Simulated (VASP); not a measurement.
## G0W0 gap of AlAs against strain

Wanted: the deformation potential of the gap of AlAs, from G0W0. The cell is of the zinc-blende type, one of the forms listed for this formula. The start is a cell from a database of measured crystal structures.

Program: VASP 6.6.1. Level of theory: PBE; plane waves and PAW (As_GW, Al_GW), in the first sound run; inputs show where later runs differ. Results are calculated unless marked as measured.

### Step 1. The starting structure

It takes space group F-43m (No. 216, cubic). Conventional cell: a = 5.661 Å, b = 5.661 Å, c = 5.661 Å, α = 90.00°, β = 90.00°, γ = 90.00°. Nearest to As lie 4 Al at 2.45 Å. Nearest to Al lie 4 As at 2.45 Å. Farther neighbours are not listed.

Coordinates:

```cif
data_structure
_symmetry_space_group_name_H-M 'F-43m'
_symmetry_Int_Tables_number 216
_cell_length_a 5.6608
_cell_length_b 5.6608
_cell_length_c 5.6608
_cell_angle_alpha 90.000
_cell_angle_beta 90.000
_cell_angle_gamma 90.000
_cell_volume 181.40
loop_
_atom_site_label
_atom_site_type_symbol
_atom_site_symmetry_multiplicity
_atom_site_Wyckoff_symbol
_atom_site_fract_x
_atom_site_fract_y
_atom_site_fract_z
_atom_site_occupancy
As1 As 4 c 0.25000 0.25000 0.25000 1
Al1 Al 4 a 0.00000 0.00000 0.00000 1
```

### Step 2. Ground state

The orbitals come from a self-consistent PBE run with a tight EDIFF and a narrow smearing. KPOINTS_OPT adds the bands along a path, which shows whether the mesh holds the band edges.

The input, INCAR:

```
SYSTEM = AlAs
PREC = Accurate
ENCUT = 300
EDIFF = 1E-08
NELM = 100
ISMEAR = 0
SIGMA = 0.01
LREAL = .FALSE.
ALGO = Normal
GGA = PE
NBANDS = 10
LORBIT = 11
LWAVE = .TRUE.
LCHARG = .FALSE.
KPAR = 8
```

The input, POSCAR:

```
AlAs
1.0
    0.0000000000      2.8304000000      2.8304000000
    2.8304000000      0.0000000000      2.8304000000
    2.8304000000      2.8304000000      0.0000000000
As Al
1 1
Direct
    0.7500000000      0.7500000000      0.7500000000
    0.0000000000      0.0000000000      0.0000000000
```

The input, KPOINTS:

```
Automatic mesh
0
Gamma
6 6 6
0 0 0
```

The input, KPOINTS_OPT:

```
Line mode
12
Line-mode
Reciprocal
  0.00000000   0.00000000   0.00000000 GAMMA
  0.50000000   0.00000000   0.50000000 X

  0.50000000   0.00000000   0.50000000 X
  0.50000000   0.25000000   0.75000000 W

  0.50000000   0.25000000   0.75000000 W
  0.37500000   0.37500000   0.75000000 K

  0.37500000   0.37500000   0.75000000 K
  0.00000000   0.00000000   0.00000000 GAMMA

  0.00000000   0.00000000   0.00000000 GAMMA
  0.50000000   0.50000000   0.50000000 L

  0.50000000   0.50000000   0.50000000 L
  0.62500000   0.25000000   0.62500000 U

  0.62500000   0.25000000   0.62500000 U
  0.50000000   0.25000000   0.75000000 W

  0.50000000   0.25000000   0.75000000 W
  0.50000000   0.50000000   0.50000000 L

  0.50000000   0.50000000   0.50000000 L
  0.37500000   0.37500000   0.75000000 K

  0.62500000   0.25000000   0.62500000 U
  0.50000000   0.00000000   0.50000000 X
```

Potentials, in the order of the species: As_GW and Al_GW (PBE family, release 64).

Launch:

```sh
> mpirun -np 8 vasp_std
```

The program printed:

```text
[banner, memory and clock lines left out]
running    8 mpi-ranks, on    1 nodes
 distrk:  each k-point on    1 cores,    8 groups
 distr:  one band on    1 cores,    1 groups

 POSCAR found type information on POSCAR AsAl
 POSCAR found :  2 types and       2 ions
|                                                                             |
|           W    W    AA    RRRRR   N    N  II  N    N   GGGG   !!!           |
|           W    W   A  A   R    R  NN   N  II  NN   N  G    G  !!!           |
|           W    W  A    A  R    R  N N  N  II  N N  N  G       !!!           |
|           W WW W  AAAAAA  RRRRR   N  N N  II  N  N N  G  GGG   !            |
|           WW  WW  A    A  R   R   N   NN  II  N   NN  G    G                |
|           W    W  A    A  R    R  N    N  II  N    N   GGGG   !!!           |
|                                                                             |
|     For optimal performance we recommend to set                             |
|       NCORE = 2 up to number-of-cores-per-socket                            |
|     NCORE specifies how many cores store one orbital (NPAR=cpu/NCORE).      |
|     This setting can greatly improve the performance of VASP for DFT.       |
|     The default, NCORE=1 might be grossly inefficient on modern             |
|     multi-core architectures or massively parallel machines. Do your        |
|     Unfortunately you need to use the default for GW and RPA                |
|     calculations (for HF NCORE is supported but not extensively tested      |
|     yet).                                                                   |
|                                                                             |

 LDA part: xc-table for (Slater+PW92), standard interpolation
 POSCAR, INCAR and KPOINTS ok, starting setup
 FFT: planning ... GRIDC
 FFT: planning ... GRID_SOFT
 FFT: planning ... GRID
 WAVECAR not read
 entering main loop
       N       E                     dE             d eps       ncg     rms          rms(c)
DAV:   1     0.848537227930E+01    0.84854E+01   -0.28933E+03   320   0.480E+02
DAV:   2    -0.888546725702E+01   -0.17371E+02   -0.16913E+02   440   0.753E+01
DAV:   3    -0.958527599306E+01   -0.69981E+00   -0.69894E+00   386   0.161E+01
DAV:   4    -0.959745987195E+01   -0.12184E-01   -0.12183E-01   432   0.208E+00
DAV:   5    -0.959786715531E+01   -0.40728E-03   -0.40728E-03   394   0.313E-01    0.274E+00
DAV:   6    -0.940492205047E+01    0.19295E+00   -0.34664E-01   352   0.233E+00    0.150E+00
DAV:   7    -0.937071337951E+01    0.34209E-01   -0.17490E-01   376   0.180E+00    0.465E-01
DAV:   8    -0.937146591236E+01   -0.75253E-03   -0.12792E-02   354   0.580E-01    0.573E-02
DAV:   9    -0.937165790464E+01   -0.19199E-03   -0.51628E-04   390   0.132E-01    0.260E-02
DAV:  10    -0.937173022136E+01   -0.72317E-04   -0.11732E-04   374   0.603E-02    0.503E-03
DAV:  11    -0.937173241509E+01   -0.21937E-05   -0.16214E-05   372   0.186E-02    0.439E-03
DAV:  12    -0.937173160611E+01    0.80898E-06   -0.39553E-06   360   0.845E-03    0.360E-04
DAV:  13    -0.937173164015E+01   -0.34041E-07   -0.23248E-07   372   0.271E-03    0.236E-04
DAV:  14    -0.937173161838E+01    0.21771E-07   -0.13639E-08   376   0.667E-04    0.754E-05
DAV:  15    -0.937173163445E+01   -0.16068E-07   -0.83366E-10   192   0.146E-04    0.221E-05
DAV:  16    -0.937173164061E+01   -0.61562E-08   -0.24401E-10   192   0.862E-05
   1 F= -.93717316E+01 E0= -.93717316E+01  d E =-.140146E-44
 Start KPOINTS_OPT (optional k-point list driver)
k-point batch [1-16\120]
       N       E                     dE             ncg
DAV:   1     0.187145163554E+03   -0.18978E+04      320
DAV:   2    -0.105273962092E+03   -0.29242E+03      490
DAV:   3    -0.112723977651E+03   -0.74500E+01      432
DAV:   4    -0.112794256951E+03   -0.70279E-01      408
DAV:   5    -0.112796518427E+03   -0.22615E-02      436
DAV:   6    -0.112796624579E+03   -0.10615E-03      468
DAV:   7    -0.112796627701E+03   -0.31219E-05      446
DAV:   8    -0.112796627708E+03   -0.63298E-08      424
[...]
k-point batch [113-120\120]
       N       E                     dE             ncg
DAV:   1     0.183652878935E+04   -0.16926E+04      160
DAV:   2     0.171015301223E+04   -0.12638E+03      208
DAV:   3     0.170562163604E+04   -0.45314E+01      262
DAV:   4     0.170560635961E+04   -0.15276E-01      204
DAV:   5     0.170560610358E+04   -0.25602E-03      264
DAV:   6     0.170560610310E+04   -0.47821E-06      214
DAV:   7     0.170560610310E+04   -0.66250E-08      260
 writing wavefunctions
```

Run time: 3.4 s. Hardware: 8 MPI ranks of AMD EPYC 9R45, shared host; peak memory 0.98 GiB.

Lines that name or quote the potential files are left out of all logs, and their timing lines are given in words.

From OUTCAR (step 2):

```text
ion  position               nearest neighbor table
   1  0.750  0.750  0.750-   2 2.45   2 2.45   2 2.45   2 2.45
   2  0.000  0.000  0.000-   1 2.45   1 2.45   1 2.45   1 2.45

  LATTYP: Found a face centered cubic cell.
 ALAT       =     5.6608000000

 Subroutine GETGRP returns: Found 24 space group operations
 (whereof 24 operations were pure point group operations)

The static configuration has the point symmetry T_d .

 Found     16 irreducible k-points:

   k-points           NKPTS =     16   k-points in BZ     NKDIM =     16   number of bands    NBANDS=     10

   dimension x,y,z NGX =    24 NGY =   24 NGZ =   24
   dimension x,y,z NGXF=    48 NGYF=   48 NGZF=   48

   ENCUT  =  300.0 eV  22.05 Ry    4.70 a.u.   5.65  5.65  5.65*2*pi/ulx,y,z

   NELECT =       8.0000    total number of electrons

 k-points in reciprocal lattice and weights: Automatic mesh
   0.00000000  0.00000000  0.00000000       0.005
   0.16666667  0.00000000  0.00000000       0.037
   0.33333333  0.00000000  0.00000000       0.037
   0.50000000  0.00000000  0.00000000       0.019
   0.16666667  0.16666667  0.00000000       0.028
   0.33333333  0.16666667  0.00000000       0.111
   0.50000000  0.16666667  0.00000000       0.111
  -0.33333333  0.16666667  0.00000000       0.111
  -0.16666667  0.16666667  0.00000000       0.056
[...]
-0.33333333  0.33333333  0.16666667       0.111
  -0.33333333  0.50000000  0.16666667       0.056

 average (electrostatic) potential at core
       1 -50.0331       2 -53.9673

 E-fermi :   3.5274

 k-point     1 :       0.0000    0.0000    0.0000
  band No.  band energies     occupation
      1      -8.4377      2.00000
      2       3.4305      2.00000
      3       3.4305      2.00000
      4       3.4305      2.00000
      5       5.4773      0.00000
      6       7.7140      0.00000
      7       7.7140      0.00000
      8       7.7140      0.00000
      9      12.2959      0.00000
    ...

 k-point     2 :       0.1667    0.0000    0.0000
  band No.  band energies     occupation
      1      -8.1692      2.00000
      2       1.3327      2.00000
      3       3.1670      2.00000
      4       3.1670      2.00000
      5       6.2486      0.00000
      6       8.1506      0.00000
      7       8.1506      0.00000
      8       8.6208      0.00000
      9      11.6616      0.00000
    ...

 k-point     3 :       0.3333    0.0000    0.0000
  band No.  band energies     occupation
      1      -7.4895      2.00000
      2      -1.0645      2.00000
      3       2.7659      2.00000
      4       2.7659      2.00000
      5       5.7928      0.00000
      6       8.2894      0.00000
      7       8.2894      0.00000
      8      10.9284      0.00000
      9      12.4724      0.00000
    ...

  Total        0.7640664      0.7640664      0.7640664      0.0000000      0.0000000     -0.0000000
  in kB       26.9940627     26.9940627     26.9940627      0.0000000      0.0000000     -0.0000000
  external PRESSURE =      26.9940627 kB  Pullay stress =       0.0000000 kB

  energy-cutoff  :      300.00
  volume of cell :       45.35
      direct lattice vectors                 reciprocal lattice vectors
     0.000000000  2.830400000  2.830400000    -0.176653477  0.176653477  0.176653477
     2.830400000  0.000000000  2.830400000     0.176653477 -0.176653477  0.176653477
     2.830400000  2.830400000  0.000000000     0.176653477  0.176653477 -0.176653477

 POSITION                                       TOTAL-FORCE (eV/Angst)
 -----------------------------------------------------------------------------------
      4.24560      4.24560      4.24560        -0.000000     -0.000000     -0.000000
      0.00000      0.00000      0.00000         0.000000      0.000000      0.000000
 -----------------------------------------------------------------------------------
    total drift:                                0.000002      0.000002      0.000002

  FREE ENERGIE OF THE ION-ELECTRON SYSTEM (eV)
  ---------------------------------------------------
  free  energy   TOTEN  =        -9.3717316406 eV

  energy  without entropy=       -9.3717316406  energy(sigma->0) =       -9.37173164

 total charge
# of ion       s       p       d       tot
------------------------------------------
    1        1.172   1.657   0.024   2.854
    2        0.479   0.464   0.071   1.014
--------------------------------------------------
tot          1.651   2.121   0.095   3.868

[... 3 further parts left out ...]
```

Numbers from this step:

- free energy (TOTEN): -9.372 eV
- Fermi energy: 3.527 eV
- pressure: 2.699 GPa
- least gap on mesh and path: 1.432 eV
- least direct gap on mesh and path: 2.047 eV

The highest empty bands on the path are converged less tightly, to about 0.1 eV. The electronic bands at the labelled points (eV, zero at the valence-band top; v1 is the highest filled band, c1 the lowest empty one):

```tsv
point	v3	v2	v1	c1	c2	c3	c4
Γ	0.00	0.00	0.00	2.05	4.28	4.28	4.28
0.55 of the way	-3.52	-1.48	-1.48	2.40	3.56	7.19	7.19
X	-5.43	-2.18	-2.18	1.43	2.29	10.33	10.33
0.45 of the way	-5.31	-2.63	-2.50	2.33	3.22	8.40	9.12
W	-5.09	-3.18	-2.83	4.33	5.64	5.70	6.05
0.55 of the way	-5.14	-3.34	-2.25	3.00	5.06	6.84	7.52
K	-5.18	-3.42	-1.80	2.23	4.97	8.17	8.32
0.45 of the way	-3.96	-2.25	-0.57	3.68	5.15	5.35	5.96
Γ	0.00	0.00	0.00	2.05	4.28	4.28	4.28
0.45 of the way	-3.05	-0.42	-0.42	2.68	4.88	4.88	6.10
L	-5.58	-0.83	-0.83	2.14	4.68	4.68	7.75
0.45 of the way	-5.37	-2.29	-1.19	3.01	4.80	5.67	7.89
U	-5.18	-3.42	-1.80	2.23	4.97	8.17	8.32
0.55 of the way	-5.13	-3.31	-2.39	3.28	5.10	6.58	7.23
W	-5.09	-3.18	-2.83	4.33	5.64	5.70	6.05
0.55 of the way	-5.31	-2.51	-1.43	3.56	4.21	6.35	7.81
L	-5.58	-0.83	-0.83	2.14	4.68	4.68	7.75
0.45 of the way	-5.37	-2.29	-1.19	3.01	4.80	5.67	7.89
K	-5.18	-3.42	-1.80	2.23	4.97	8.17	8.32
jump to U	-5.18	-3.42	-1.80	2.23	4.97	8.17	8.32
0.55 of the way	-5.37	-2.64	-2.10	1.75	2.89	9.64	9.69
X	-5.43	-2.18	-2.18	1.43	2.29	10.33	10.33
```

Of the projections kept (As, Al), the largest for each band there; the rest of the weight can lie on other orbitals:

```tsv
point	v3	v2	v1	c1	c2	c3	c4
Γ	As 0.84	As 0.84	As 0.84	As 0.61	Al 0.76	Al 0.76	Al 0.76
X	Al 0.57	As 0.72	As 0.72	Al 0.55	Al 0.65	As 0.50	As 0.50
W	Al 0.61	As 0.75	As 0.67	As 0.77	As 0.56	Al 0.64	Al 0.65
K	Al 0.59	As 0.71	As 0.73	Al 0.59	As 0.55	As 0.51	Al 0.57
Γ	As 0.84	As 0.84	As 0.84	As 0.61	Al 0.76	Al 0.76	Al 0.76
L	As 0.51	As 0.77	As 0.77	Al 0.58	Al 0.65	Al 0.65	As 0.71
```

The electronic bands as a text plot (rows in eV, shown from -5.6 to 4.3 only):

```
    4.1 |++ +       +++         +++                ++++       +
    3.7 |  + +              +++                  +   +
    3.3 |   + +        +   +   +                      +
    2.8 | +    +   ++     +     +   ++     +++  +         ++   +
    2.4 |+   +  +++     ++       + +  ++  +   ++       + +  ++  +
    2.0 |     +    +              +     ++              +     +
    1.6 |      ++++                                            ++
    1.2 |
    0.8 |
    0.4 |
    0.0 |*                     ******
   -0.4 |***                 ** **   ***
   -0.9 | * *               *  *   *    ****           ***
   -1.3 |                 **    *           **       *** ***
   -1.7 |  * **          *    *     *      *  **            **
   -2.1 |   *  ****     *    * *                *   * *   *   ***
   -2.5 |          **  *             *      *    * * *     *   *
   -2.9 |           ***     *                *    *
   -3.3 |            *******  *               *******       ***
   -3.7 |    *                        *
   -4.1 |     *              *         *
   -4.5 |      *            *
   -5.0 |       *    ***  **                  * *****        *
   -5.4 |        ****   **              ****** *     ******** ***
         Γ       X    W  K        Γ      L     U  W     L   K|U X
```

The cell has a gap of 1.43 eV on mesh and path and a pressure of +2.7 GPa, which holds the misfit of the given cell and coordinates with this functional, and any error of cutoff, mesh and data sets. Spin-orbit coupling is left out, which can shift or reorder these edges.

### Step 3. Empty bands

The next step needs empty bands that the ground-state run didn't converge, so the Hamiltonian is diagonalised exactly for NBANDS bands, in a single step. LOPTICS writes the k-derivatives of the orbitals (WAVEDER), which give the long-wavelength limit of the screening.

The input, INCAR:

```
SYSTEM = AlAs
PREC = Accurate
ENCUT = 300
ISMEAR = 0
SIGMA = 0.01
LREAL = .FALSE.
GGA = PE
NBANDS = 192
ALGO = Exact
NELM = 1
LWAVE = .TRUE.
LCHARG = .FALSE.
LOPTICS = .TRUE.
NEDOS = 1000
CSHIFT = 0.1
```

POSCAR is that of step 2.

KPOINTS is that of step 2.

Launch:

```sh
> mpirun -np 8 vasp_std
```

The program printed:

```text
[banner, memory and clock lines left out]
running    8 mpi-ranks, on    1 nodes
 distrk:  each k-point on    8 cores,    1 groups
 distr:  one band on    1 cores,    8 groups

 POSCAR found type information on POSCAR AsAl
 POSCAR found :  2 types and       2 ions
 [... a notice as in an earlier step ...]

 LDA part: xc-table for (Slater+PW92), standard interpolation
 found WAVECAR, reading the header
  number of bands has changed, file:    10 present:   192
  trying to continue reading WAVECAR, but it might fail
 POSCAR, INCAR and KPOINTS ok, starting setup
 FFT: planning ... GRIDC
 FFT: planning ... GRID_SOFT
 FFT: planning ... GRID
 reading WAVECAR
 random initialization beyond band           10
 the WAVECAR file was read successfully
 initial charge from wavefunction
 entering main loop
       N       E                     dE             d eps       ncg     rms          rms(c)
DIA:   1    -0.937173163933E+01   -0.93717E+01    0.00000E+00     0   0.000E+00
   1 F= -.93717316E+01 E0= -.93717316E+01  d E =-.549455E-35
 writing wavefunctions
 optical routines
 imaginary and real dielectric function
 recalculating local potential from charge density
 direction            1
 direction            2
 direction            3
```

Wall time 3 s (8 MPI ranks); peak memory 0.83 GiB.

Parts of OUTCAR (step 3):

```text
The static configuration has the point symmetry T_d .

 Found     16 irreducible k-points:

   k-points           NKPTS =     16   k-points in BZ     NKDIM =     16   number of bands    NBANDS=    192

   NELECT =       8.0000    total number of electrons

 E-fermi :   3.5152

 k-point     3 :       0.3333    0.0000    0.0000
  band No.  band energies     occupation
      1      -7.4895      2.00000
      2      -1.0645      2.00000
      3       2.7659      2.00000
      4       2.7659      2.00000
      5       5.7928      0.00000
      6       8.2894      0.00000
      7       8.2894      0.00000
      8      10.9285      0.00000
      9      12.4724      0.00000
    ...

 k-point     6 :       0.3333    0.1667    0.0000
  band No.  band energies     occupation
      1      -7.5240      2.00000
      2      -0.4156      2.00000
      3       1.9998      2.00000
      4       2.1997      2.00000
      5       6.5134      0.00000
      6       7.9360      0.00000
      7       8.9831      0.00000
      8       9.6430      0.00000
      9      12.2190      0.00000
    ...

  Total        0.7640399      0.7640399      0.7640399      0.0000000     -0.0000000      0.0000000
  in kB       26.9931253     26.9931253     26.9931253      0.0000000     -0.0000000      0.0000000
  external PRESSURE =      26.9931253 kB  Pullay stress =       0.0000000 kB

  FREE ENERGIE OF THE ION-ELECTRON SYSTEM (eV)
  ---------------------------------------------------
  free  energy   TOTEN  =        -9.3717316393 eV

  energy  without entropy=       -9.3717316393  energy(sigma->0) =       -9.37173164

 plasma frequency squared (from intraband transitions) (eV^2)
  --------------------------------------------------------------------------------------
       0.000      -0.000       0.000
       0.000       0.000      -0.000
       0.000       0.000       0.000

[... 13 parts as in an earlier step ...]
```

The gap is read on the k-mesh alone, so it is an upper bound where the band edges lie off the mesh.

Numbers from this step:

```
gap on the k-mesh              : 1.432 eV
least direct gap on the k-mesh : 2.047 eV
```

WAVECAR now holds 192 bands for 8 electrons. Its independent-particle dielectric tensor has xx, yy, zz = 11.5, 11.5, 11.5 on this mesh, which isn't tested for convergence in mesh or bands and lacks local fields.

[end of part 1 of 4]

[Lines on the potential files, build, host, timing and source positions are cut from VASP's logs without a mark.]

[Logs are printed without paths, hosts, clocks, repeated set-up lines and the standing remarks that a program may print on its own settings, such as how far it seeks lower states.]

[Hosts, paths, dates, database ids (printed as entryN), source tags and the programs' standing remarks are cut or masked in the printed files.]

[Pressures printed for these runs are not shown converged in the cutoff: they can be off by several GPa and have the wrong sign.]

[In band tables of VASP the shares of atoms and orbitals are scaled to a sum of 1 inside the atoms' spheres.]
